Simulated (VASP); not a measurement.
# BaWO4: what moves the LDA gap besides the functional, part 2 of 2

How far does the LDA gap of BaWO4 depend on cutoff, mesh and cell? The starting structure is a cell with measured lattice constants from the literature and the atomic positions of a computed structure of the Materials Project. The atoms were first relaxed with LDA in that cell, in a run that isn't shown, and the relaxed structure is the one below.

VASP 6.6.1.

Results so far: reference 4.591 eV; cell and atoms relaxed by LDA 4.562 eV.

### Step 4. Bands with no band path

Level of this step: LDA; plane waves and PAW (W, Ba_sv, O) (VASP).

Against step 2 the input has no band path (also changed: NBANDS).

The input, INCAR:

```
SYSTEM = BaWO4
PREC = Accurate
ENCUT = 460
EDIFF = 1E-06
NELM = 100
ISMEAR = 0
SIGMA = 0.03
LREAL = .FALSE.
ALGO = Normal
GGA = CA
NBANDS = 52
LASPH = .TRUE.
LORBIT = 11
LWAVE = .FALSE.
LCHARG = .FALSE.
KPAR = 16
```

The input, POSCAR:

```
BaWO4
1.0
   -2.8150000000      2.8150000000      6.3750000000
    2.8150000000     -2.8150000000      6.3750000000
    2.8150000000      2.8150000000     -6.3750000000
W Ba O
2 2 8
Direct
    0.0000000000      0.0000000000      0.0000000000
    0.7500000000      0.2500000000      0.5000000000
    0.5000000000      0.5000000000      0.0000000000
    0.2500000000      0.7500000000      0.5000000000
    0.5974793108      0.2029774943      0.1430022771
    0.7970225057      0.9400247827      0.3945018165
    0.9529774943      0.3099752173      0.1054981835
    0.2044770338      0.8474793108      0.8945018165
    0.5455229662      0.4025206892      0.6054981835
    0.0599752173      0.4544770338      0.8569977229
    0.6900247827      0.7955229662      0.6430022771
    0.1525206892      0.0470225057      0.3569977229
```

The input, KPOINTS:

```
Automatic mesh
0
Gamma
6 6 6
0 0 0
```

Potentials, in the order of the species: W, Ba_sv and O (LDA family, release 64).

Started as:

```sh
mpirun -np 16 vasp_std
```

Output:

```text
[... set-up lines as in an earlier step ...]
 entering main loop
       N       E                     dE             d eps       ncg     rms          rms(c)
DAV:   1     0.485681334869E+03    0.48568E+03   -0.37916E+04  3824   0.129E+03
DAV:   2    -0.927578408539E+02   -0.57844E+03   -0.55642E+03  5084   0.311E+02
DAV:   3    -0.130865614898E+03   -0.38108E+02   -0.37873E+02  4600   0.855E+01
DAV:   4    -0.131913487791E+03   -0.10479E+01   -0.10464E+01  5800   0.124E+01
[...]
DAV:  12    -0.109781330241E+03   -0.80276E-04   -0.35143E-04  5000   0.883E-02    0.481E-02
DAV:  13    -0.109781328197E+03    0.20444E-05   -0.27465E-05  4616   0.251E-02    0.404E-02
DAV:  14    -0.109781328517E+03   -0.32020E-06   -0.40198E-06  4240   0.974E-03
   1 F= -.10978133E+03 E0= -.10978133E+03  d E =-.197781E-21
```

The job ended after 60 s (16 MPI ranks of Intel Xeon Platinum 8259CL at 2.50GHz (Skylake/Cascade Lake), shared host; peak memory 8.6 GiB; 15 min of CPU time).

OUTCAR, selected parts (step 4):

```text
  Total       -4.4350350     -4.4350350     -5.1748329      0.0000000      0.0000000      0.0000000
  in kB      -35.1650023    -35.1650023    -41.0307955      0.0000002      0.0000000      0.0000000
  external PRESSURE =     -37.1202667 kB  Pullay stress =       0.0000000 kB

 POSITION                                       TOTAL-FORCE (eV/Angst)
 -----------------------------------------------------------------------------------
      0.00000      0.00000      0.00000         0.000000     -0.000000      0.000000
     -0.00000      2.81500      3.18750         0.000000     -0.000000      0.000000
      0.00000      0.00000      6.37500         0.000000     -0.000000      0.000000
      2.81500     -0.00000      3.18750         0.000000     -0.000000      0.000000
     -0.70797      1.51307      4.19127        -0.003252     -0.006593     -0.018268
      1.51307      0.70797      8.55873        -0.006593      0.003252      0.018268
     -1.51307      2.10703      7.37877         0.006593     -0.003252     -0.018268
      4.32807      0.70797      1.00377        -0.006593      0.003252     -0.018268
      1.30193      2.10703      2.18373         0.006593     -0.003252      0.018268
      3.52297      1.30193     -2.18373         0.003252      0.006593     -0.018268
      2.10703      1.51307      5.37123        -0.003252     -0.006593      0.018268
      0.70797      1.30193     -1.00377         0.003252      0.006593      0.018268
 -----------------------------------------------------------------------------------
    total drift:                               -0.000000     -0.000000      0.000000

  FREE ENERGIE OF THE ION-ELECTRON SYSTEM (eV)
  ---------------------------------------------------
  free  energy   TOTEN  =      -109.7813285169 eV

  energy  without entropy=     -109.7813285169  energy(sigma->0) =     -109.78132852

[... 1 part as in an earlier step ...]

[... 2 further parts left out ...]
[key lines of the parts left out:]
E-fermi :   0.0362
```

With no band path the gap is 4.591 eV, +0.000 eV from the reference, read on the mesh alone.

### Step 5. Bands with a cutoff of 640 eV

Against step 2 the input has ENCUT = 640.

INCAR: that of step 4 with these lines changed.

```diff
@@ -2,3 +2,3 @@
 PREC = Accurate
-ENCUT = 460
+ENCUT = 640
 EDIFF = 1E-06
@@ -10,3 +10,3 @@
 GGA = CA
-NBANDS = 52
+NBANDS = 68
 LASPH = .TRUE.
```

POSCAR is that of step 4.

KPOINTS is that of step 4.

The input, KPOINTS_OPT:

```
Line mode
8
Line-mode
Reciprocal
  0.00000000   0.00000000   0.00000000 GAMMA
  0.00000000   0.00000000   0.50000000 X

  0.00000000   0.00000000   0.50000000 X
 -0.09749143   0.09749143   0.50000000 Y

 -0.09749143   0.09749143   0.50000000 Y
 -0.29874571   0.29874571   0.29874571 S

 -0.29874571   0.29874571   0.29874571 S
  0.00000000   0.00000000   0.00000000 GAMMA

  0.00000000   0.00000000   0.00000000 GAMMA
  0.50000000   0.50000000  -0.50000000 Z

  0.50000000   0.50000000  -0.50000000 Z
  0.29874571   0.70125429  -0.29874571 S1

  0.29874571   0.70125429  -0.29874571 S1
  0.00000000   0.50000000   0.00000000 N

  0.00000000   0.50000000   0.00000000 N
  0.25000000   0.25000000   0.25000000 P

  0.25000000   0.25000000   0.25000000 P
  0.50000000   0.50000000  -0.09749143 Y1

  0.50000000   0.50000000  -0.09749143 Y1
  0.50000000   0.50000000  -0.50000000 Z

  0.00000000   0.00000000   0.50000000 X
  0.25000000   0.25000000   0.25000000 P
```

Started as:

```sh
mpirun -np 16 vasp_std
```

Output:

```text
[... set-up lines as in an earlier step ...]
 entering main loop
       N       E                     dE             d eps       ncg     rms          rms(c)
DAV:   1     0.518553915024E+03    0.51855E+03   -0.43732E+04  4928   0.128E+03
DAV:   2    -0.906731321375E+02   -0.60923E+03   -0.57171E+03  6408   0.288E+02
DAV:   3    -0.131116136800E+03   -0.40443E+02   -0.39999E+02  5872   0.730E+01
DAV:   4    -0.131949122100E+03   -0.83299E+00   -0.83027E+00  7172   0.893E+00
[...]
DAV:  12    -0.109788385230E+03    0.73534E-05   -0.23199E-04  5720   0.797E-02    0.189E-02
DAV:  13    -0.109788388104E+03   -0.28735E-05   -0.25525E-05  5560   0.163E-02    0.211E-02
DAV:  14    -0.109788388278E+03   -0.17447E-06   -0.34770E-06  4848   0.770E-03
   1 F= -.10978839E+03 E0= -.10978839E+03  d E =-.126363E-18
 Start KPOINTS_OPT (optional k-point list driver)
k-point batch [1-36\88]
       N       E                     dE             ncg
DAV:   1     0.163342281601E+04   -0.50872E+05     4896
DAV:   2    -0.189072933635E+05   -0.20541E+05     6204
DAV:   3    -0.203386957372E+05   -0.14314E+04     5768
DAV:   4    -0.203687289879E+05   -0.30033E+02     7160
DAV:   5    -0.203689267067E+05   -0.19772E+00     5876
DAV:   6    -0.203689316776E+05   -0.49709E-02     6380
DAV:   7    -0.203689317523E+05   -0.74718E-04     5764
DAV:   8    -0.203689317553E+05   -0.29509E-05     4380
DAV:   9    -0.203689317555E+05   -0.21686E-06     3332
[...]
k-point batch [73-88\88]
       N       E                     dE             ncg
DAV:   1     0.422390498343E+05   -0.30157E+05     2176
DAV:   2     0.330886524486E+05   -0.91504E+04     2732
DAV:   3     0.324474366230E+05   -0.64122E+03     2544
DAV:   4     0.324333799395E+05   -0.14057E+02     3176
DAV:   5     0.324332858202E+05   -0.94119E-01     2568
DAV:   6     0.324332837308E+05   -0.20894E-02     2680
DAV:   7     0.324332836892E+05   -0.41578E-04     2576
DAV:   8     0.324332836878E+05   -0.14359E-05     1920
DAV:   9     0.324332836877E+05   -0.10895E-06     1432
```

Run time: 4.5 min. Hardware: 16 MPI ranks; peak memory 18 GiB.

From OUTCAR (step 5):

```text
  Total       -3.9833908     -3.9833908     -4.7191526      0.0000000      0.0000000      0.0000000
  in kB      -31.5839559    -31.5839559    -37.4177462      0.0000002      0.0000000      0.0000000
  external PRESSURE =     -33.5285527 kB  Pullay stress =       0.0000000 kB

 POSITION                                       TOTAL-FORCE (eV/Angst)
 -----------------------------------------------------------------------------------
      0.00000      0.00000      0.00000         0.000000      0.000000     -0.000000
     -0.00000      2.81500      3.18750         0.000000      0.000000     -0.000000
      0.00000      0.00000      6.37500         0.000000      0.000000     -0.000000
      2.81500     -0.00000      3.18750         0.000000      0.000000     -0.000000
     -0.70797      1.51307      4.19127        -0.003903     -0.007538     -0.017435
      1.51307      0.70797      8.55873        -0.007538      0.003903      0.017435
     -1.51307      2.10703      7.37877         0.007538     -0.003903     -0.017435
      4.32807      0.70797      1.00377        -0.007538      0.003903     -0.017435
      1.30193      2.10703      2.18373         0.007538     -0.003903      0.017435
      3.52297      1.30193     -2.18373         0.003903      0.007538     -0.017435
      2.10703      1.51307      5.37123        -0.003903     -0.007538      0.017435
      0.70797      1.30193     -1.00377         0.003903      0.007538      0.017435
 -----------------------------------------------------------------------------------
    total drift:                               -0.000000     -0.000000      0.000000

  FREE ENERGIE OF THE ION-ELECTRON SYSTEM (eV)
  ---------------------------------------------------
  free  energy   TOTEN  =      -109.7883882782 eV

  energy  without entropy=     -109.7883882782  energy(sigma->0) =     -109.78838828

[... 1 part as in an earlier step ...]

[... 2 further parts left out ...]
[key lines of the parts left out:]
E-fermi :   0.0192
```

With a cutoff of 640 eV the gap is 4.592 eV, +0.001 eV from the reference.

### Step 6. Bands with an 8×8×8 mesh

Against step 2 the input has an 8×8×8 mesh.

INCAR: that of step 5 with these lines changed.

```diff
@@ -2,3 +2,3 @@
 PREC = Accurate
-ENCUT = 640
+ENCUT = 460
 EDIFF = 1E-06
```

POSCAR is that of step 5.

The input, KPOINTS:

```
Automatic mesh
0
Gamma
8 8 8
0 0 0
```

KPOINTS_OPT is that of step 5.

Started as:

```sh
mpirun -np 16 vasp_std
```

Output:

```text
[... set-up lines as in an earlier step ...]
 entering main loop
       N       E                     dE             d eps       ncg     rms          rms(c)
DAV:   1     0.423700805702E+03    0.42370E+03   -0.36472E+04 10752   0.983E+02
DAV:   2    -0.995592342640E+02   -0.52326E+03   -0.49823E+03 13892   0.255E+02
DAV:   3    -0.131234080121E+03   -0.31675E+02   -0.31362E+02 12696   0.621E+01
DAV:   4    -0.131922724414E+03   -0.68864E+00   -0.68667E+00 15608   0.768E+00
[...]
DAV:  12    -0.109781449082E+03    0.13663E-04   -0.22035E-04 12568   0.756E-02    0.252E-02
DAV:  13    -0.109781451598E+03   -0.25164E-05   -0.27098E-05 11992   0.167E-02    0.184E-02
DAV:  14    -0.109781451860E+03   -0.26226E-06   -0.30846E-06 10356   0.729E-03
   1 F= -.10978145E+03 E0= -.10978145E+03  d E =-.784993E-18
 Start KPOINTS_OPT (optional k-point list driver)
k-point batch [1-78\88]
       N       E                     dE             ncg
DAV:   1    -0.328123735469E+04   -0.11079E+06    10608
DAV:   2    -0.415621328672E+05   -0.38281E+05    13560
DAV:   3    -0.440683083820E+05   -0.25062E+04    12392
DAV:   4    -0.441258933361E+05   -0.57585E+02    15532
DAV:   5    -0.441262892734E+05   -0.39594E+00    12504
DAV:   6    -0.441263002255E+05   -0.10952E-01    13764
DAV:   7    -0.441263004101E+05   -0.18470E-03    12320
DAV:   8    -0.441263004177E+05   -0.75979E-05     9380
DAV:   9    -0.441263004183E+05   -0.52091E-06     7244
k-point batch [79-88\88]
       N       E                     dE             ncg
DAV:   1     0.965201032575E+05   -0.18134E+05     1360
DAV:   2     0.916140205281E+05   -0.49061E+04     1736
DAV:   3     0.912959533990E+05   -0.31807E+03     1564
DAV:   4     0.912889028000E+05   -0.70506E+01     1984
DAV:   5     0.912888646593E+05   -0.38141E-01     1600
DAV:   6     0.912888636553E+05   -0.10040E-02     1668
DAV:   7     0.912888636379E+05   -0.17383E-04     1588
DAV:   8     0.912888636374E+05   -0.54121E-06     1140
```

Run time: 3.3 min. Hardware: 16 MPI ranks; peak memory 20 GiB.

Parts of OUTCAR (step 6):

```text
  Total       -4.4479454     -4.4479454     -5.1940642      0.0000000     -0.0000000      0.0000000
  in kB      -35.2673685    -35.2673685    -41.1832786      0.0000002     -0.0000000      0.0000000
  external PRESSURE =     -37.2393385 kB  Pullay stress =       0.0000000 kB

 POSITION                                       TOTAL-FORCE (eV/Angst)
 -----------------------------------------------------------------------------------
      0.00000      0.00000      0.00000        -0.000000      0.000000     -0.000000
     -0.00000      2.81500      3.18750        -0.000000     -0.000000      0.000000
      0.00000      0.00000      6.37500        -0.000000      0.000000      0.000000
      2.81500     -0.00000      3.18750        -0.000000     -0.000000      0.000000
     -0.70797      1.51307      4.19127        -0.004205     -0.008523     -0.016981
      1.51307      0.70797      8.55873        -0.008523      0.004205      0.016981
     -1.51307      2.10703      7.37877         0.008523     -0.004205     -0.016981
      4.32807      0.70797      1.00377        -0.008523      0.004205     -0.016981
      1.30193      2.10703      2.18373         0.008523     -0.004205      0.016981
      3.52297      1.30193     -2.18373         0.004205      0.008523     -0.016981
      2.10703      1.51307      5.37123        -0.004205     -0.008523      0.016981
      0.70797      1.30193     -1.00377         0.004205      0.008523      0.016981
 -----------------------------------------------------------------------------------
    total drift:                               -0.000000     -0.000000      0.000000

  FREE ENERGIE OF THE ION-ELECTRON SYSTEM (eV)
  ---------------------------------------------------
  free  energy   TOTEN  =      -109.7814518602 eV

  energy  without entropy=     -109.7814518602  energy(sigma->0) =     -109.78145186

[... 1 part as in an earlier step ...]

[... 2 further parts left out ...]
[key lines of the parts left out:]
E-fermi :   0.0140
```

With an 8×8×8 mesh the gap is 4.591 eV, +0.000 eV from the reference.

### Step 7. The runs compared

| run | gap (eV) | change (eV) | core minutes |
| --- | --- | --- | --- |
| reference | 4.591 | - | 87.0 |
| cell and atoms relaxed by LDA | 4.562 | -0.029 | 41.6 |
| no band path | 4.591 | 0.0 | 16.0 |
| a cutoff of 640 eV | 4.592 | 0.001 | 72.8 |
| an 8×8×8 mesh | 4.591 | 0.0 | 52.3 |

Core minutes are wall time times ranks of the run shown, on a shared host.

### Step 8. What came out

```json
{
  "reference gap": "4.591 eV",
  "gap with cell and atoms relaxed by LDA": "4.562 eV",
  "gap with no band path": "4.591 eV",
  "gap with a cutoff of 640 eV": "4.592 eV",
  "gap with an 8×8×8 mesh": "4.591 eV"
}
```

**Reading.** Among the runs that read a gap along the path, the one with cell and atoms relaxed by LDA moves it most, by -0.029 eV. On finer settings it changes by +0.001 eV with a cutoff of 640 eV and +0.000 eV with an 8×8×8 mesh. The functional's own error isn't tested here. Further runs on this material are not shown.

[Lines on the potential files, build, host, timing and source positions are cut from VASP's logs without a mark.]

[Logs are printed without paths, hosts, clocks, repeated set-up lines and the standing remarks that a program may print on its own settings, such as how far it seeks lower states.]

[Hosts, paths, dates, database ids (printed as entryN), source tags and the programs' standing remarks are cut or masked in the printed files.]
